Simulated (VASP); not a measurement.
# InNi2SbO6: structure and properties in VASP, part 3 of 12

Wanted: the relaxed cell of InNi2SbO6 and its properties. The start is a computed cell from the Materials Project.

VASP 6.6.1; PBEsol, DFT+U (Ni d 5 eV), spin-polarised from an antiferromagnetic start; plane waves and PAW (In_d, Ni, Sb, O).

Still holding for the runs below: The magnetic state follows from one typed start and may not be the lowest.

So far, gap on the k-mesh (eV): step 2 (full relaxation (PBEsol + U)) 1.58.

### 3. Second relaxation

The basis stayed that of the start cell while the cell moved. A rerun from the cell reached resets it; the error of the finite cutoff stays.

INCAR reads:

```
SYSTEM = InNi2SbO6
PREC = Accurate
ENCUT = 520
EDIFF = 1E-06
NELM = 100
ISMEAR = 0
SIGMA = 0.05
LREAL = .FALSE.
ALGO = Normal
GGA = PS
NBANDS = 52
ISPIN = 2
MAGMOM = 0 1 -1 0 0 0 0 0 0 0
LDAU = .TRUE.
LDAUTYPE = 2
LDAUL = -1 2 -1 -1
LDAUU = 0 5 0 0
LDAUJ = 0 0 0 0
LDAUPRINT = 1
LASPH = .TRUE.
LMAXMIX = 4
LORBIT = 11
LWAVE = .FALSE.
LCHARG = .FALSE.
KPAR = 8
IBRION = 2
NSW = 60
ISIF = 3
EDIFFG = -0.01
```

POSCAR reads:

```
InNi2SbO6
1.0
    2.5991060350      1.5006419776      4.6602525691
   -2.5991470921      1.5005708647      4.6602525691
    0.0000410571     -3.0012128423      4.6602525691
In Ni Sb O
1 2 1 6
Direct
    0.2065022235      0.2065022235      0.2065022235
    0.9995977795      0.9995977795      0.9995977795
    0.4944975019      0.4944975019      0.4944975019
    0.6966819362      0.6966819362      0.6966819362
    0.7827743529      0.0912585939      0.4079672835
    0.0912585939      0.4079672835      0.7827743529
    0.4079672835      0.7827743529      0.0912585939
    0.2966428013      0.8790321600      0.6214436973
    0.8790321600      0.6214436973      0.2966428013
    0.6214436973      0.2966428013      0.8790321600
```

KPOINTS reads:

```
Automatic mesh
0
Gamma
6 6 6
0 0 0
```

PAW data sets: In_d, Ni, Sb and O (PBE family, release 64).

Run with:

```sh
$ mpirun -np 8 vasp_std
```

What it wrote:

```text
[banner, memory and clock lines left out]
running    8 mpi-ranks, on    1 nodes
 distrk:  each k-point on    1 cores,    8 groups
 distr:  one band on    1 cores,    1 groups

 POSCAR found type information on POSCAR InNiSbO
 POSCAR found :  4 types and      10 ions
 [... a notice as in an earlier step ...]

 [... a notice as in an earlier step ...]

 LDA part: xc-table for (Slater+PW92), standard interpolation
 POSCAR, INCAR and KPOINTS ok, starting setup
 FFT: planning ... GRIDC
 FFT: planning ... GRID_SOFT
 FFT: planning ... GRID
 WAVECAR not read
 entering main loop
       N       E                     dE             d eps       ncg     rms          rms(c)
DAV:   1     0.903155440106E+03    0.90316E+03   -0.33429E+04  8336   0.176E+03
DAV:   2     0.900501183853E+02   -0.81311E+03   -0.75431E+03  8840   0.477E+02
DAV:   3    -0.564275728856E+02   -0.14648E+03   -0.14112E+03  9388   0.204E+02
DAV:   4    -0.651620026384E+02   -0.87344E+01   -0.86023E+01 10220   0.522E+01
DAV:   5    -0.654278806049E+02   -0.26588E+00   -0.26516E+00 10824   0.978E+00    0.297E+01
DAV:   6    -0.596554942655E+02    0.57724E+01   -0.68250E+01 13040   0.898E+01    0.296E+01
DAV:   7    -0.600548147892E+02   -0.39932E+00   -0.12319E+01 10816   0.560E+01    0.135E+01
DAV:   8    -0.603545690246E+02   -0.29975E+00   -0.26034E+00 11608   0.121E+01    0.933E+00
DAV:   9    -0.604252049793E+02   -0.70636E-01   -0.31939E-01 10840   0.997E+00    0.390E+00
DAV:  10    -0.604437471662E+02   -0.18542E-01   -0.10615E-01 15568   0.465E+00    0.996E-01
DAV:  11    -0.604466138876E+02   -0.28667E-02   -0.45461E-02  9768   0.199E+00    0.610E-01
DAV:  12    -0.604477280770E+02   -0.11142E-02   -0.31986E-03 11320   0.875E-01    0.253E-01
DAV:  13    -0.604480568945E+02   -0.32882E-03   -0.97491E-04 12320   0.275E-01    0.711E-02
DAV:  14    -0.604480966290E+02   -0.39734E-04   -0.27277E-04 10488   0.124E-01    0.445E-02
DAV:  15    -0.604481020887E+02   -0.54597E-05   -0.39161E-05 10184   0.978E-02    0.255E-02
DAV:  16    -0.604481135243E+02   -0.11436E-04   -0.24876E-05 12480   0.424E-02    0.105E-02
DAV:  17    -0.604481187484E+02   -0.52242E-05   -0.76441E-06  9312   0.256E-02    0.829E-03
DAV:  18    -0.604481231571E+02   -0.44087E-05   -0.65158E-06  5488   0.221E-02    0.573E-03
DAV:  19    -0.604481271716E+02   -0.40145E-05   -0.88484E-06  7320   0.242E-02    0.395E-03
DAV:  20    -0.604481298873E+02   -0.27157E-05   -0.90086E-06  7572   0.233E-02    0.278E-03
DAV:  21    -0.604481311752E+02   -0.12879E-05   -0.51530E-06  7280   0.164E-02    0.210E-03
DAV:  22    -0.604481318417E+02   -0.66650E-06   -0.45898E-06  5424   0.179E-02
   1 F= -.60448132E+02 E0= -.60448132E+02  d E =-.604481E+02  mag=     0.0000
 curvature:   0.00 expect dE= 0.000E+00 dE for cont linesearch  0.000E+00
 trial: gam= 0.00000 g(F)=  0.101E-04 g(S)=  0.251E-05 ort = 0.000E+00 (trialstep = 0.100E+01)
 search vector abs. value=  0.126E-04
 reached required accuracy - stopping structural energy minimisation
```

It took 63 s on 8 MPI ranks of Intel Xeon 6975P-C (Granite Rapids), shared host; peak memory 4.5 GiB.

OUTCAR, selected parts (step 3):

```text
  LATTYP: Found a trigonal (rhomboedric) cell.
 ALAT       =     5.5430345962
 COS(alpha) =     0.5602663780

The static configuration has the point symmetry C_3 .

 Found     40 irreducible k-points:

   ENCUT  =  520.0 eV  38.22 Ry    6.18 a.u.  10.31 10.31 10.31*2*pi/ulx,y,z

   NELECT =      74.0000    total number of electrons

atom =   2  type =  2  l = 2

 onsite density matrix

spin component  1

  0.9990 -0.0271  0.0000 -0.0071  0.0000
 -0.0271  1.0130 -0.0000 -0.0000 -0.0071
  0.0000 -0.0000  0.9765  0.0000  0.0000
 -0.0071 -0.0000  0.0000  1.0130  0.0271
  0.0000 -0.0071  0.0000  0.0271  0.9990

spin component  2

  0.6978  0.3665  0.0000  0.0855  0.0000
  0.3665  0.4650  0.0000 -0.0000  0.0855
  0.0000  0.0000  0.9741 -0.0000  0.0000
  0.0855 -0.0000 -0.0000  0.4650 -0.3665
  0.0000  0.0855  0.0000 -0.3665  0.6978

 occupancies and eigenvectors

  o =  0.1875  v =  0.0000  0.0000  0.0000  0.0000  0.0000 -0.3339  0.2897 -0.0000  0.7508  0.4907      0.0000  0.0000  0.0000  0.0000  0.0000  0.0000  0.0000  0.0000  0.0000  0.0000
  o =  0.1875  v =  0.0000  0.0000  0.0000  0.0000  0.0000  0.4907 -0.7508 -0.0000  0.2897  0.3339      0.0000  0.0000  0.0000  0.0000  0.0000  0.0000  0.0000  0.0000  0.0000  0.0000
  o =  0.9741  v =  0.0000  0.0000  0.0000  0.0000  0.0000 -0.0000 -0.0000  1.0000  0.0000 -0.0000      0.0000  0.0000  0.0000  0.0000  0.0000  0.0000  0.0000  0.0000  0.0000  0.0000
  o =  0.9753  v =  0.0000  0.0000  0.0000  0.0000  0.0000  0.4527  0.2137 -0.0000  0.5538 -0.6654      0.0000  0.0000  0.0000  0.0000  0.0000  0.0000  0.0000  0.0000  0.0000  0.0000
  o =  0.9753  v =  0.0000  0.0000  0.0000  0.0000  0.0000 -0.6654 -0.5538 -0.0000  0.2137 -0.4527      0.0000  0.0000  0.0000  0.0000  0.0000  0.0000  0.0000  0.0000  0.0000  0.0000
  o =  0.9765  v = -0.0000 -0.0000  1.0000  0.0000 -0.0000  0.0000  0.0000  0.0000  0.0000  0.0000      0.0000  0.0000  0.0000  0.0000  0.0000  0.0000  0.0000  0.0000  0.0000  0.0000
  o =  0.9771  v =  0.4619  0.2214 -0.0000  0.5740 -0.6389  0.0000  0.0000  0.0000  0.0000  0.0000      0.0000  0.0000  0.0000  0.0000  0.0000  0.0000  0.0000  0.0000  0.0000  0.0000
  o =  0.9771  v = -0.6389 -0.5740 -0.0000  0.2214 -0.4619  0.0000  0.0000  0.0000  0.0000  0.0000      0.0000  0.0000  0.0000  0.0000  0.0000  0.0000  0.0000  0.0000  0.0000  0.0000
  o =  1.0348  v =  0.3604 -0.2837 -0.0000 -0.7356 -0.4985  0.0000  0.0000  0.0000  0.0000  0.0000      0.0000  0.0000  0.0000  0.0000  0.0000  0.0000  0.0000  0.0000  0.0000  0.0000
  o =  1.0348  v = -0.4985  0.7356 -0.0000 -0.2837 -0.3604  0.0000  0.0000  0.0000  0.0000  0.0000      0.0000  0.0000  0.0000  0.0000  0.0000  0.0000  0.0000  0.0000  0.0000  0.0000

atom =   3  type =  2  l = 2

 onsite density matrix

spin component  1

  0.7100 -0.3716  0.0000  0.0433 -0.0000
 -0.3716  0.4432 -0.0000 -0.0000  0.0433
  0.0000 -0.0000  0.9772  0.0000  0.0000
  0.0433 -0.0000  0.0000  0.4432  0.3716
 -0.0000  0.0433  0.0000  0.3716  0.7100

spin component  2

  0.9934  0.0246  0.0000 -0.0039 -0.0000
  0.0246  1.0117  0.0000 -0.0000 -0.0039
  0.0000  0.0000  0.9793 -0.0000  0.0000
 -0.0039 -0.0000 -0.0000  1.0117 -0.0246
 -0.0000 -0.0039  0.0000 -0.0246  0.9934

 occupancies and eigenvectors

  o =  0.1794  v =  0.1438  0.2941  0.0000  0.7625 -0.5580  0.0000  0.0000  0.0000  0.0000  0.0000      0.0000  0.0000  0.0000  0.0000  0.0000  0.0000  0.0000  0.0000  0.0000  0.0000
  o =  0.1794  v =  0.5580  0.7625 -0.0000 -0.2941  0.1438  0.0000  0.0000  0.0000  0.0000  0.0000      0.0000  0.0000  0.0000  0.0000  0.0000  0.0000  0.0000  0.0000  0.0000  0.0000
  o =  0.9737  v = -0.2040  0.2074 -0.0000  0.5376  0.7914  0.0000  0.0000  0.0000  0.0000  0.0000      0.0000  0.0000  0.0000  0.0000  0.0000  0.0000  0.0000  0.0000  0.0000  0.0000
  o =  0.9737  v =  0.7914 -0.5376 -0.0000  0.2074  0.2040  0.0000  0.0000  0.0000  0.0000  0.0000      0.0000  0.0000  0.0000  0.0000  0.0000  0.0000  0.0000  0.0000  0.0000  0.0000
  o =  0.9760  v =  0.0000  0.0000  0.0000  0.0000  0.0000 -0.1730  0.2060 -0.0000  0.5340  0.8016      0.0000  0.0000  0.0000  0.0000  0.0000  0.0000  0.0000  0.0000  0.0000  0.0000
  o =  0.9760  v =  0.0000  0.0000  0.0000  0.0000  0.0000  0.8016 -0.5340 -0.0000  0.2060  0.1730      0.0000  0.0000  0.0000  0.0000  0.0000  0.0000  0.0000  0.0000  0.0000  0.0000
  o =  0.9772  v = -0.0000  0.0000 -1.0000 -0.0000 -0.0000  0.0000  0.0000  0.0000  0.0000  0.0000      0.0000  0.0000  0.0000  0.0000  0.0000  0.0000  0.0000  0.0000  0.0000  0.0000
  o =  0.9793  v =  0.0000  0.0000  0.0000  0.0000  0.0000  0.0000 -0.0000  1.0000  0.0000  0.0000      0.0000  0.0000  0.0000  0.0000  0.0000  0.0000  0.0000  0.0000  0.0000  0.0000
  o =  1.0290  v =  0.0000  0.0000  0.0000  0.0000  0.0000  0.1207  0.2952 -0.0000  0.7651 -0.5594      0.0000  0.0000  0.0000  0.0000  0.0000  0.0000  0.0000  0.0000  0.0000  0.0000
  o =  1.0290  v =  0.0000  0.0000  0.0000  0.0000  0.0000 -0.5594 -0.7651 -0.0000  0.2952 -0.1207      0.0000  0.0000  0.0000  0.0000  0.0000  0.0000  0.0000  0.0000  0.0000  0.0000

 E-fermi :   6.1962

 spin component 1
 k-point     1 :       0.0000    0.0000    0.0000
  band No.  band energies     occupation
    ...
     33       5.0749      1.00000
     34       5.0749      1.00000
     35       5.1382      1.00000
     36       5.7891      1.00000
     37       5.7891      1.00000
     38       7.4649      0.00000
     39       9.7997      0.00000
     40       9.7997      0.00000
     41      11.0374      0.00000
     42      13.4050      0.00000
    ...

 k-point     2 :       0.1667    0.0000    0.0000
  band No.  band energies     occupation
    ...
     33       4.7639      1.00000
     34       4.9524      1.00000
     35       5.1132      1.00000
     36       5.7005      1.00000
     37       5.8159      1.00000
     38       8.0675      0.00000
     39       9.7410      0.00000
     40       9.7911      0.00000
     41      11.1976      0.00000
     42      13.1089      0.00000
    ...

 k-point     3 :       0.3333    0.0000    0.0000
  band No.  band energies     occupation
    ...
     33       4.6886      1.00000
     34       4.8127      1.00000
     35       4.9582      1.00000
     36       5.6180      1.00000
     37       5.8696      1.00000
     38       8.9341      0.00000
     39       9.6868      0.00000
     40       9.8567      0.00000
     41      11.0588      0.00000
     42      12.9377      0.00000
    ...

 k-point     4 :       0.5000    0.0000    0.0000
  band No.  band energies     occupation
    ...
     33       4.5725      1.00000
     34       4.8526      1.00000
     35       4.9225      1.00000
     36       5.5858      1.00000
     37       5.8860      1.00000
     38       9.2632      0.00000
     39       9.6429      0.00000
     40      10.0393      0.00000
     41      10.7546      0.00000
     42      13.1670      0.00000
    ...

  Total        0.0011150      0.0011150     -0.0227706     -0.0003136      0.0000000     -0.0000000
  in kB        0.0163811      0.0163811     -0.3345263     -0.0046074      0.0000000     -0.0000000
  external PRESSURE =      -0.1005881 kB  Pullay stress =       0.0000000 kB

 POSITION                                       TOTAL-FORCE (eV/Angst)
 -----------------------------------------------------------------------------------
      0.00000     -0.00000      2.88706         0.000000     -0.000000      0.005780
      0.00000     -0.00000     13.97513         0.000000     -0.000000      0.003538
      0.00000     -0.00000      6.91345         0.000000      0.000000     -0.006638
      0.00000      0.00000      9.74014         0.000000     -0.000000     -0.000275
      1.79734      0.08721      5.97444         0.004996      0.001400     -0.000643
     -0.82314     -1.60014      5.97444        -0.001285     -0.005027     -0.000643
     -0.97419      1.51293      5.97444        -0.003710      0.003626     -0.000643
     -1.51370     -0.10088      8.37503        -0.001114     -0.003355     -0.000159
      0.66949      1.36134      8.37503        -0.002349      0.002643     -0.000159
      0.84422     -1.26046      8.37503         0.003463      0.000713     -0.000159
 -----------------------------------------------------------------------------------
    total drift:                               -0.000000     -0.000000     -0.000548

  FREE ENERGIE OF THE ION-ELECTRON SYSTEM (eV)
  ---------------------------------------------------
  free  energy   TOTEN  =       -60.4481318417 eV

  energy  without entropy=      -60.4481318417  energy(sigma->0) =      -60.44813184

 total charge
# of ion       s       p       d       tot
------------------------------------------
    1        0.641   0.655  10.073  11.369
    2        0.364   0.477   8.270   9.112
    3        0.351   0.449   8.245   9.045
    4        0.955   1.049   0.271   2.275
    5        1.561   3.445   0.000   5.006
    6        1.561   3.445   0.000   5.006
    7        1.561   3.445   0.000   5.006
    8        1.560   3.461   0.000   5.021
    9        1.560   3.461   0.000   5.021
   10        1.560   3.461   0.000   5.021
--------------------------------------------------
tot         11.674  23.348  26.859  61.881

[... 6 parts as in an earlier step ...]

[... 11 further parts left out ...]
```

CONTCAR:

```
InNi2SbO6
   1.00000000000000
     2.5991060350000001    1.5006419776000000    4.6602525690999999
    -2.5991470920999999    1.5005708647000000    4.6602525690999999
     0.0000410571000000   -3.0012128423000002    4.6602525690999999
  In              Ni              Sb              O
     1     2     1     6
Direct
     0.2065022235000029    0.2065022235000029    0.2065022235000029
     0.9995977795000002    0.9995977795000002    0.9995977795000002
     0.4944975018999997    0.4944975018999997    0.4944975018999997
     0.6966819362000010    0.6966819362000010    0.6966819362000010
     0.7827743528999989    0.0912585939000010    0.4079672834999997
     0.0912585939000010    0.4079672834999997    0.7827743528999989
     0.4079672834999997    0.7827743528999989    0.0912585939000010
     0.2966428013000026    0.8790321600000013    0.6214436973000019
     0.8790321600000013    0.6214436973000019    0.2966428013000026
     0.6214436973000019    0.2966428013000026    0.8790321600000013
```

Little changed from the start: no atom moved by 0.005 Å and no cell edge by 0.1 %.

This step gave:

| Quantity | Value |
| --- | --- |
| free energy (TOTEN) | -60.4481 eV |
| Fermi energy | 6.196 eV |
| pressure | -0.01006 GPa |
| SCF cycles over all ionic steps | 22 |

It ends with a largest force of 0.007 eV/Å and a pressure of -0.01 GPa. The volume moved by under 0.01 %: the run met its threshold at the first step.

(Continued in part 4 of 12.)

[Lines on the potential files, build, host, timing and source positions are cut from VASP's logs without a mark.]

[Logs are printed without paths, hosts, clocks, repeated set-up lines and the standing remarks that a program may print on its own settings, such as how far it seeks lower states.]

[Hosts, paths, dates, database ids (printed as entryN), source tags and the programs' standing remarks are cut or masked in the printed files.]

[A measured line is paired with the nearest computed mode of its activity, which favours agreement.]

[In band tables of VASP the shares of atoms and orbitals are scaled to a sum of 1 inside the atoms' spheres.]
